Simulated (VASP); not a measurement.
# Si (P6_3/mmc) in VASP: further runs

Runs on Si. Level: r2SCAN. Tasks: single point.

All numbers are computed with VASP 6.6.1; they aren't measurements. Logs are shortened: lines on timing, memory, paths and dates and some standing lists are left out, and cuts for length are marked.

## Step 1: The cell of the first run

The structure is hexagonal, space group P6_3/mmc (No. 194). Conventional cell: a = 3.603 Å, b = 3.603 Å, c = 5.998 Å, α = 90.00°, β = 90.00°, γ = 120.00°. Si (site symmetry 3m) has 4 Si at 2.22 to 2.23 Å within 2.9 Å.

## Step 2: Single point, r2SCAN

The input, POSCAR:

```
Si
1.0
    3.6028474667      0.0000000000      0.0000000000
   -1.8014237334      3.1201574321      0.0000000000
    0.0000000000      0.0000000000      5.9978616662
Si
4
Direct
    0.3333333333      0.6666666667      0.0640350117
    0.6666666667      0.3333333333      0.5640350117
    0.3333333333      0.6666666667      0.4359649883
    0.6666666667      0.3333333333      0.9359649883
```

The input, INCAR.step1:

```
ALGO     = Normal         # electronic algorithm
EDIFF    = 1E-4           # SCF threshold, eV
ENCUT    = 520            # plane-wave cutoff, eV
GGA      = PE             # functional
ISMEAR   = 0              # smearing method
LASPH    = True           # aspherical terms in the spheres
LCHARG   = False          # write CHGCAR
LREAL    = False          # projectors in reciprocal space
LWAVE    = True           # write WAVECAR
NBANDS   = 16             # bands
NELM     = 100            # most SCF steps
PREC     = Accurate       # precision mode
SIGMA    = 0.02           # smearing width, eV
```

The input, INCAR.step2:

```
ALGO     = Normal         # electronic algorithm
EDIFF    = 1E-7           # SCF threshold, eV
ENCUT    = 520            # plane-wave cutoff, eV
ISIF     = 2              # what is computed and relaxed
ISMEAR   = 0              # smearing method
ISTART   = 1            
LASPH    = True           # aspherical terms in the spheres
LCHARG   = True           # write CHGCAR
LELF     = True           # ELF
LMIXTAU  = True         
LREAL    = False          # projectors in reciprocal space
LVHAR    = True         
LWAVE    = False          # write WAVECAR
METAGGA  = R2SCAN         # meta-GGA
NBANDS   = 16             # bands
NELM     = 100            # most SCF steps
PREC     = Accurate       # precision mode
SIGMA    = 0.02           # smearing width, eV
```

The input, KPOINTS:

```
k-points
0
Gamma
  12 12 6
```

Potentials or basis: VASP PAW PBE potentials, release 64 (Si).

Started as:

```console
$ cat potpaw_PBE.64/Si/POTCAR > POTCAR
$ cp INCAR.step1 INCAR
$ mpirun -np 1 vasp_std > vasp.out
$ cp INCAR.step2 INCAR
$ mpirun -np 1 vasp_std > vasp.out
```

OUTCAR:

```text
EDIFF = 1E-7
   ENCUT = 520
   ISIF = 2
   ISMEAR = 0
   ISTART = 1
   LASPH = True
   LREAL = False
   METAGGA = R2SCAN
   NELM = 100
   PREC = Accurate

 ion  position               nearest neighbor table
   1  0.333  0.667  0.064-   4 2.22   4 2.22   4 2.22   3 2.23
   2  0.667  0.333  0.564-   3 2.22   3 2.22   3 2.22   4 2.23
   3  0.333  0.667  0.436-   2 2.22   2 2.22   2 2.22   1 2.23
   4  0.667  0.333  0.936-   1 2.22   1 2.22   1 2.22   2 2.23

  LATTYP: Found a hexagonal cell.
 ALAT       =     3.6028474667
 C/A-ratio  =     1.6647559248

  Lattice vectors:

 A1 = (   3.6028474667,   0.0000000000,   0.0000000000)
 A2 = (  -1.8014237334,   3.1201574321,   0.0000000000)
 A3 = (   0.0000000000,   0.0000000000,   5.9978616662)

Analysis of symmetry for initial positions (statically):
=====================================================================
 Subroutine PRICEL returns:
 Original cell was already a primitive cell.

 Routine SETGRP: Setting up the symmetry group for a
 hexagonal supercell.

 Subroutine GETGRP returns: Found 24 space group operations
 (whereof 12 operations were pure point group operations)
 out of a pool of 24 trial point group operations.

The static configuration has the point symmetry D_3d.
 The point group associated with its full space group is D_6h.

Analysis of symmetry for dynamics (positions and initial velocities):
=====================================================================
 Subroutine PRICEL returns:
 Original cell was already a primitive cell.

 Routine SETGRP: Setting up the symmetry group for a
 hexagonal supercell.

 Subroutine GETGRP returns: Found 24 space group operations
 (whereof 12 operations were pure point group operations)
 out of a pool of 24 trial point group operations.

The dynamic configuration has the point symmetry D_3d.
 The point group associated with its full space group is D_6h.

 Subroutine INISYM returns: Found 24 space group operations
 (whereof 12 operations are pure point group operations),
 and found     1 'primitive' translations

----------------------------------------------------------------------------------------

                                     Primitive cell

  volume of cell :      67.4247
[... 86 lines left out ...]
   ICHARG =      0    charge: 1-file 2-atom 10-const
   ISPIN  =      1    spin polarized calculation?
   LNONCOLLINEAR =      F non collinear calculations
   LSORBIT =      F    spin-orbit coupling
   LASPH  =      T    aspherical Exc in radial PAW
   ENCUT  =  520.0 eV  38.22 Ry    6.18 a.u.   6.70  6.70 11.15*2*pi/ulx,y,z
   NELM   =    100;   NELMIN=  2; NELMDL=  0     # of ELM steps
   EDIFF  = 0.1E-06   stopping-criterion for ELM
   LREAL  =      F    real-space projection
   EDIFFG = 0.1E-05   stopping-criterion for IOM
   NSW    =      0    number of steps for IOM
   IBRION =     -1    ionic relax: 0-MD 1-quasi-New 2-CG
   NFREE  =      0    steps in history (QN), initial steepest desc. (CG)
   ISIF   =      2    stress and relaxation
   ISYM   =      2    0-nonsym 1-usesym 2-fastsym
   POTIM  = 0.5000    time-step for ionic-motion
   TEBEG  =    0.0;   TEEND  =   0.0 temperature during run
   PSTRESS=    0.0 pullay stress
   NELECT =      16.0000    total number of electrons
   NUPDOWN=      -1.0000    fix difference up-down
   EMIN   =  10.00;   EMAX   =-10.00  energy-range for DOS
   EFERMI =   0.00;   METHOD = LEGACY
   ISMEAR =     0;   SIGMA  =   0.02  broadening in eV -4-tet -1-fermi 0-gaus
   EFERMI_NEDOS =   21; number of points for ismear=-14 and -15
   IALGO  =     38    algorithm
   IMIX   =      4    mixing-type and parameters
     AMIX     =   0.40;   BMIX     =  1.00
     AMIX_MAG =   1.60;   BMIX_MAG =  1.00
  volume/ion in A,a.u.               =      16.86       113.75
  Fermi-wavevector in a.u.,A,eV,Ry     =   1.013542  1.915317 13.976830  1.027268
  Thomas-Fermi vector in A             =   2.146717
   LORBIT       =      0    0 simple, 1 ext, 2 COOP (PROOUT), +10 PAW based schemes
   METAGGA = R2SCAN    functional components
   LHFCALC =     F    Hartree Fock is set to
   AEXX    =    0.0000 exact exchange contribution
   IVDW    =     0    specifies the selected vdW correction
   LEPSILON=     F    determine dielectric tensor
   LRPA    =     F    only Hartree local field effects (RPA)
 non-spin polarized calculation
 Gauss-broadening in eV      SIGMA  =   0.02
  energy-cutoff  :      520.00
  volume of cell :       67.42
 maximum number of plane-waves:      1846
 NGX is ok and might be reduce to    28
   NGX = 13   NGY = 13   NGZ = 23

 number of electron      16.0000000 magnetization

 Free energy of the ion-electron system (eV)
  ---------------------------------------------------
  ext. energy  EPLUGINS =         0.00000000
  ---------------------------------------------------
  free energy    TOTEN  =       -34.18379996 eV

  energy without entropy =      -34.18379996  energy(sigma->0) =      -34.18379996

 E-fermi :   8.1321     XC(G=0): -10.5572

 val. band max:        8.0580090048   @ k =   0.0000   0.0000   0.0000
 cond. band min:       8.2060138823   @ k =   0.3333   0.3333   0.0000
 fundamental gap:      0.1480048775
 Fermi energy:         8.1321362848

 k-point     1 :       0.0000    0.0000    0.0000
  band No.  band energies     occupation
      1      -6.2310      2.00000
      2      -3.3663      2.00000
      3      -0.6455      2.00000
      4       6.1574      2.00000
      5       6.1574      2.00000
      6       7.4160      2.00000
[... 433 lines left out ...]
      3       0.0482      2.00000
      4       2.1638      2.00000
      5       2.7437      2.00000
      6       4.6428      2.00000
[... 8 lines left out ...]
     15      15.8087      0.00000
     16      16.4945      0.00000

 [... further k-points ...]
[... 5 lines left out ...]
  --------------------------------------------------------------------------------------
  -------------------------------------------------------------------------------------
  Total       10.4034769     10.4034769     10.3681936     -0.0000000      0.0000000      0.0000000
  in kB      247.2124051    247.2124051    246.3739863     -0.0000000      0.0000000      0.0000000
  external PRESSURE =     246.9329322 kB  Pullay stress =       0.0000000 kB

 VOLUME and BASIS-vectors are now :
 -----------------------------------------------------------------------------
  energy-cutoff  :      520.00
  volume of cell :       67.42
      direct lattice vectors                 reciprocal lattice vectors
     3.602847467  0.000000000  0.000000000     0.277558239  0.160248324  0.000000000
    -1.801423733  3.120157432  0.000000000     0.000000000  0.320496649  0.000000000
     0.000000000  0.000000000  5.997861666     0.000000000  0.000000000  0.166726086

 POSITION                                       TOTAL-FORCE (eV/Angst)
 -----------------------------------------------------------------------------------
     -0.00000      2.08010      0.38407        -0.000000      0.000000      0.001452
      1.80142      1.04005      3.38300         0.000000     -0.000000      0.001452
     -0.00000      2.08010      2.61486        -0.000000      0.000000     -0.001452
      1.80142      1.04005      5.61379         0.000000     -0.000000     -0.001452
 -----------------------------------------------------------------------------------
    total drift:                               -0.000000      0.000000     -0.000000

  FREE ENERGIE OF THE ION-ELECTRON SYSTEM (eV)
  ---------------------------------------------------
  free  energy   TOTEN  =       -34.1837999605 eV

  energy  without entropy=      -34.1837999605  energy(sigma->0) =      -34.18379996
```

OSZICAR.step1:

```text
N       E                     dE             d eps       ncg     rms          rms(c)
DAV:   1     0.271311363276E+02    0.27131E+02   -0.61718E+03  2432   0.837E+02
DAV:   2    -0.196191277817E+02   -0.46750E+02   -0.42181E+02  3352   0.126E+02
DAV:   3    -0.212815688733E+02   -0.16624E+01   -0.16513E+01  3264   0.221E+01
DAV:   4    -0.212981046532E+02   -0.16536E-01   -0.16534E-01  3000   0.285E+00
DAV:   5    -0.212983447697E+02   -0.24012E-03   -0.24011E-03  3304   0.322E-01    0.861E+00
DAV:   6    -0.208658777776E+02    0.43247E+00   -0.18297E-01  2808   0.212E+00    0.533E+00
DAV:   7    -0.206903188883E+02    0.17556E+00   -0.34866E-01  2944   0.302E+00    0.467E-01
DAV:   8    -0.206906979975E+02   -0.37911E-03   -0.26587E-02  2840   0.862E-01    0.135E-01
DAV:   9    -0.206910492738E+02   -0.35128E-03   -0.66982E-04  3352   0.159E-01    0.981E-02
DAV:  10    -0.206911350648E+02   -0.85791E-04   -0.96044E-05  2160   0.522E-02
   1 F= -.20691135E+02 E0= -.20691116E+02  d E =-.388845E-04
```

Wall time 3.3 min (1 thread of Intel Xeon Platinum 8488C (Sapphire Rapids), shared host); peak memory 0.22 GiB.

What came out:

- Free energy: -34.1838 eV
- Pressure: 24.7 GPa
- Band gap on the k mesh: 0.15 eV, indirect (least direct gap 1.91 eV)

Stress tensor (GPa, compression positive):
```
24.72  0.00  0.00
 0.00 24.72  0.00
 0.00  0.00 24.64
```

Caveat: the PAW data sets were made with another functional, which shifts forces and pressure a little. A k mesh can miss the band edges.

## Step 3: Single point, r2SCAN

POSCAR is that of step 2.

The input, INCAR.step1:

```
SYSTEM = Si
ALGO = Normal ; EDIFF = 1E-4
ENCUT = 520 ; GGA = PE
ISMEAR = 0 ; LASPH = .True.
LCHARG = .False. ; LREAL = .False.
LWAVE = .True. ; NBANDS = 16
NELM = 80 ; PREC = Accurate
SIGMA = 0.02
```

The input, INCAR.step2:

```
SYSTEM = Si
ALGO = Normal ; EDIFF = 1E-7
ENCUT = 520 ; ISIF = 2
ISMEAR = 0 ; ISTART = 1
LASPH = .True. ; LCHARG = .False.
LMIXTAU = .True. ; LREAL = .False.
LWAVE = .False. ; METAGGA = R2SCAN
NBANDS = 16 ; NELM = 80
PREC = Accurate ; SIGMA = 0.02
```

The input, KPOINTS:

```
k-points
0
Gamma
  12 12 6
  0 0 0
```

Potentials or basis: VASP PAW PBE potentials, release 64 (Si).

Started as:

```console
$ cat potpaw_PBE.64/Si/POTCAR > POTCAR
$ cp INCAR.step1 INCAR
$ mpirun -np 1 vasp_std > vasp.out
$ cp INCAR.step2 INCAR
$ mpirun -np 1 vasp_std > vasp.out
```

OUTCAR:

```text
SYSTEM = Si
   EDIFF = 1E-7
   ENCUT = 520
   ISIF = 2
   ISMEAR = 0
   ISTART = 1
   LASPH = .True.
   LREAL = .False.
   METAGGA = R2SCAN
   NELM = 80
   PREC = Accurate

 ion  position               nearest neighbor table
   1  0.333  0.667  0.064-   4 2.22   4 2.22   4 2.22   3 2.23
   2  0.667  0.333  0.564-   3 2.22   3 2.22   3 2.22   4 2.23
   3  0.333  0.667  0.436-   2 2.22   2 2.22   2 2.22   1 2.23
   4  0.667  0.333  0.936-   1 2.22   1 2.22   1 2.22   2 2.23

  LATTYP: Found a hexagonal cell.
 ALAT       =     3.6028474667
 C/A-ratio  =     1.6647559248

  Lattice vectors:

 A1 = (   3.6028474667,   0.0000000000,   0.0000000000)
 A2 = (  -1.8014237334,   3.1201574321,   0.0000000000)
 A3 = (   0.0000000000,   0.0000000000,   5.9978616662)

Analysis of symmetry for initial positions (statically):
=====================================================================
 Subroutine PRICEL returns:
 Original cell was already a primitive cell.

 Routine SETGRP: Setting up the symmetry group for a
 hexagonal supercell.
[... 169 lines left out ...]
  ---------------------------------------------------
  free energy    TOTEN  =       -34.18379996 eV

  energy without entropy =      -34.18379996  energy(sigma->0) =      -34.18379996

 E-fermi :   8.1321     XC(G=0): -10.5572

 val. band max:        8.0580090048   @ k =   0.0000   0.0000   0.0000
 cond. band min:       8.2060138823   @ k =   0.3333   0.3333   0.0000
 fundamental gap:      0.1480048775
 Fermi energy:         8.1321362848

 k-point     1 :       0.0000    0.0000    0.0000
  band No.  band energies     occupation
      1      -6.2310      2.00000
      2      -3.3663      2.00000
      3      -0.6455      2.00000
      4       6.1574      2.00000
      5       6.1574      2.00000
      6       7.4160      2.00000
[... 433 lines left out ...]
      3       0.0482      2.00000
      4       2.1638      2.00000
      5       2.7437      2.00000
      6       4.6428      2.00000
[... 8 lines left out ...]
     15      15.8087      0.00000
     16      16.4945      0.00000

 [... further k-points ...]
[... 5 lines left out ...]
  --------------------------------------------------------------------------------------
  -------------------------------------------------------------------------------------
  Total       10.4034769     10.4034769     10.3681936     -0.0000000      0.0000000      0.0000000
  in kB      247.2124051    247.2124051    246.3739863     -0.0000000      0.0000000      0.0000000
  external PRESSURE =     246.9329322 kB  Pullay stress =       0.0000000 kB

 VOLUME and BASIS-vectors are now :
 -----------------------------------------------------------------------------
  energy-cutoff  :      520.00
  volume of cell :       67.42
      direct lattice vectors                 reciprocal lattice vectors
     3.602847467  0.000000000  0.000000000     0.277558239  0.160248324  0.000000000
    -1.801423733  3.120157432  0.000000000     0.000000000  0.320496649  0.000000000
     0.000000000  0.000000000  5.997861666     0.000000000  0.000000000  0.166726086

 POSITION                                       TOTAL-FORCE (eV/Angst)
 -----------------------------------------------------------------------------------
     -0.00000      2.08010      0.38407        -0.000000      0.000000      0.001452
      1.80142      1.04005      3.38300         0.000000     -0.000000      0.001452
     -0.00000      2.08010      2.61486        -0.000000      0.000000     -0.001452
      1.80142      1.04005      5.61379         0.000000     -0.000000     -0.001452
 -----------------------------------------------------------------------------------
    total drift:                               -0.000000      0.000000     -0.000000

  FREE ENERGIE OF THE ION-ELECTRON SYSTEM (eV)
  ---------------------------------------------------
  free  energy   TOTEN  =       -34.1837999605 eV

  energy  without entropy=      -34.1837999605  energy(sigma->0) =      -34.18379996
```

Run time: 3.3 min. Hardware: 1 thread of Intel Xeon Platinum 8488C (Sapphire Rapids), shared host; peak memory 0.21 GiB.

What came out:

* Free energy: -34.1838 eV
* Pressure: 24.7 GPa
* Band gap on the k mesh: 0.15 eV, indirect (least direct gap 1.91 eV)

Levels at points of the mesh, in eV from the valence-band top:
| k point | band 6 | band 7 | band 8 | band 9 | band 10 | band 11 |
| --- | --- | --- | --- | --- | --- | --- |
| (0.00, 0.00, 0.00) | -0.64 | 0.00 | 0.00 | 1.91 | 1.99 | 1.99 |
| (0.50, 0.00, 0.00) | -3.94 | -3.84 | -1.81 | 0.16 | 2.73 | 2.88 |
| (0.00, 0.00, 0.50) | -1.18 | -1.18 | -1.18 | 2.63 | 2.63 | 3.10 |
| (0.50, 0.00, 0.50) | -3.10 | -3.06 | -3.06 | 1.03 | 1.03 | 1.42 |

Caveat: the PAW data sets were made with another functional, which shifts forces and pressure a little.

## Step 4: Single point, r2SCAN

This run uses another cell than the first one, of 18.23 Å³/atom, 1.082 times its volume.

The input, POSCAR:

```
Si
1.0
    3.7025266020      0.0000000000      0.0000000000
   -1.8512633010      3.2064820956      0.0000000000
    0.0000000000      0.0000000000      6.1429916815
Si
4
Direct
    0.3333333333      0.6666666667      0.0635246424
    0.6666666667      0.3333333333      0.5635246424
    0.3333333333      0.6666666667      0.4364753576
    0.6666666667      0.3333333333      0.9364753576
```

The input, INCAR.step1:

```
SYSTEM = Si
PREC     = Accurate       ! precision mode
ENCUT    = 520            ! plane-wave cutoff, eV
ISMEAR   = 0              ! smearing method
SIGMA    = 0.02           ! smearing width, eV
LREAL    = .FALSE.        ! projectors in reciprocal space
LASPH    = .TRUE.         ! aspherical terms in the spheres
NELM     = 60             ! most SCF steps
NBANDS   = 16             ! bands
GGA      = PE             ! functional
ALGO     = Normal         ! electronic algorithm
EDIFF    = 1E-4           ! SCF threshold, eV
LWAVE    = .TRUE.         ! write WAVECAR
LCHARG   = .FALSE.        ! write CHGCAR
```

The input, INCAR.step2:

```
SYSTEM = Si
PREC     = Accurate       ! precision mode
ENCUT    = 520            ! plane-wave cutoff, eV
EDIFF    = 1E-6           ! SCF threshold, eV
ISMEAR   = 0              ! smearing method
SIGMA    = 0.02           ! smearing width, eV
LREAL    = .FALSE.        ! projectors in reciprocal space
LASPH    = .TRUE.         ! aspherical terms in the spheres
NELM     = 60             ! most SCF steps
ALGO     = Normal         ! electronic algorithm
ISIF     = 2              ! what is computed and relaxed
LWAVE    = .FALSE.        ! write WAVECAR
LCHARG   = .FALSE.        ! write CHGCAR
METAGGA  = R2SCAN         ! meta-GGA
LMIXTAU  = .TRUE.       
NBANDS   = 16             ! bands
ISTART   = 1
```

The input, KPOINTS:

```
Automatic mesh
0
G
  12 12 6
  0 0 0
```

Started as:

```console
$ cat potpaw_PBE.64/Si/POTCAR > POTCAR
$ cp INCAR.step1 INCAR
$ mpirun -np 1 vasp_std > vasp.out
$ cp INCAR.step2 INCAR
$ mpirun -np 1 vasp_std > vasp.out
```

Run time: 2.7 min. Hardware: 1 thread of Intel Xeon Platinum 8488C (Sapphire Rapids), shared host; peak memory 0.22 GiB.

It converged, with:

| Property | Result |
| --- | --- |
| Free energy | -34.7957 eV |
| Pressure | 11.7 GPa |
| Band gap on the k mesh | 0.39 eV, indirect (least direct gap 1.68 eV) |

Levels at points of the mesh, in eV from the valence-band top:
| k point | band 6 | band 7 | band 8 | band 9 | band 10 | band 11 |
| --- | --- | --- | --- | --- | --- | --- |
| (0.00, 0.00, 0.00) | -0.51 | 0.00 | 0.00 | 1.68 | 2.09 | 2.09 |
| (0.50, 0.00, 0.00) | -3.56 | -3.54 | -1.68 | 0.39 | 2.73 | 3.06 |
| (0.00, 0.00, 0.50) | -1.09 | -1.09 | -1.09 | 2.44 | 2.44 | 3.16 |
| (0.50, 0.00, 0.50) | -2.86 | -2.83 | -2.83 | 1.11 | 1.11 | 1.66 |

Caveat: the PAW data sets were made with another functional, which shifts forces and pressure a little.
